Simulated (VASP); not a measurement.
# A VASP 6.6.1 single-point calculation on KCaF3

INCAR

```
IBRION = -1
LCHARG = .FALSE.
ISMEAR = -1
ISIF = 2
SIGMA = 0.02
PREC = Accurate
ENCUT = 520
NELM = 120
LWAVE = .FALSE.
ALGO = Fast
LREAL = .FALSE.
NBANDS = 28
GGA = PE
NSW = 0
EDIFF = 1E-7
LASPH = .TRUE.
```

KPOINTS

```
KPOINTS created by Atomic Simulation Environment
0
Gamma
9 9 9
0 0 0
```

POSCAR

```
K  Ca F
 1.0000000000000000
     4.4160245713319313    0.0000000000000000    0.0000000000000000
     0.0000000000000000    4.4160245713319313    0.0000000000000000
     0.0000000000000000    0.0000000000000000    4.4160245713319313
 K   Ca  F
   1   1   3
Cartesian
  2.2080122856659656  2.2080122856659656  2.2080122856659656
 -0.0000000000000000 -0.0000000000000000  0.0000000000000000
  0.0000000000000000  2.2080122856659656  0.0000000000000000
  0.0000000000000000 -0.0000000000000000  2.2080122856659656
  2.2080122856659656  0.0000000000000000  0.0000000000000000
```

The recommended PBE PAW datasets give the neutral cell 40 valence electrons.

Command

```
mpirun -np 1 vasp_std
```

**Question.** How does this run end, and what does it give?

**Answer.** It converged. Results: gap between bands v and c on the k mesh 6.37 eV; least direct gap on the k mesh 6.50 eV; pressure 2.4 GPa. Band v is the last that the valence electrons fill when counted band by band, and c is the next.

OSZICAR

```
N       E                     dE             d eps       ncg     rms          rms(c)
DAV:   1     0.380921146884E+03    0.38092E+03   -0.21492E+04  1960   0.139E+03
DAV:   2    -0.408661157821E+01   -0.38501E+03   -0.37475E+03  2380   0.395E+02
DAV:   3    -0.269025404904E+02   -0.22816E+02   -0.22738E+02  2528   0.980E+01
DAV:   4    -0.284504222222E+02   -0.15479E+01   -0.15454E+01  3468   0.157E+01
DAV:   5    -0.284595725423E+02   -0.91503E-02   -0.91499E-02  2460   0.140E+00    0.100E+01
RMM:   6    -0.257031745430E+02    0.27564E+01   -0.94665E+00  2220   0.151E+01    0.365E+00
RMM:   7    -0.256274035930E+02    0.75771E-01   -0.89763E-01  2557   0.421E+00    0.246E+00
RMM:   8    -0.255638331362E+02    0.63570E-01   -0.32349E-01  2565   0.383E+00    0.673E-01
RMM:   9    -0.255630674893E+02    0.76565E-03   -0.10794E-01  2744   0.152E+00    0.265E-01
RMM:  10    -0.255653206734E+02   -0.22532E-02   -0.19056E-02  3034   0.660E-01    0.999E-02
...
RMM:  34    -0.255669542986E+02   -0.40858E-06   -0.36985E-06  1948   0.352E-03    0.430E-03
RMM:  35    -0.255669546655E+02   -0.36688E-06   -0.30432E-06  1940   0.320E-03    0.342E-03
RMM:  36    -0.255669549675E+02   -0.30200E-06   -0.23413E-06  1892   0.286E-03    0.268E-03
RMM:  37    -0.255669551999E+02   -0.23241E-06   -0.18930E-06  1768   0.246E-03    0.226E-03
RMM:  38    -0.255669553513E+02   -0.15137E-06   -0.14615E-06  1580   0.203E-03    0.208E-03
RMM:  39    -0.255669555059E+02   -0.15454E-06   -0.11678E-06  1735   0.192E-03    0.175E-03
RMM:  40    -0.255669556732E+02   -0.16739E-06   -0.93646E-07  1848   0.197E-03    0.111E-03
RMM:  41    -0.255669558266E+02   -0.15339E-06   -0.74628E-07  1785   0.183E-03    0.632E-04
RMM:  42    -0.255669559117E+02   -0.85108E-07   -0.58350E-07  1548   0.150E-03
   1 F= -.25566956E+02 E0= -.25566956E+02  d E =-.180199E-11
```

On sound settings PBE gives a gap of 6.33 eV on its mesh and a pressure of 2.4 GPa for the intended cell.

Time and hardware: the VASP run behind this (5 atoms in its input) took 3.3 min on one MPI rank of Intel Xeon Platinum 8488C. The host was shared, so the time is rough.
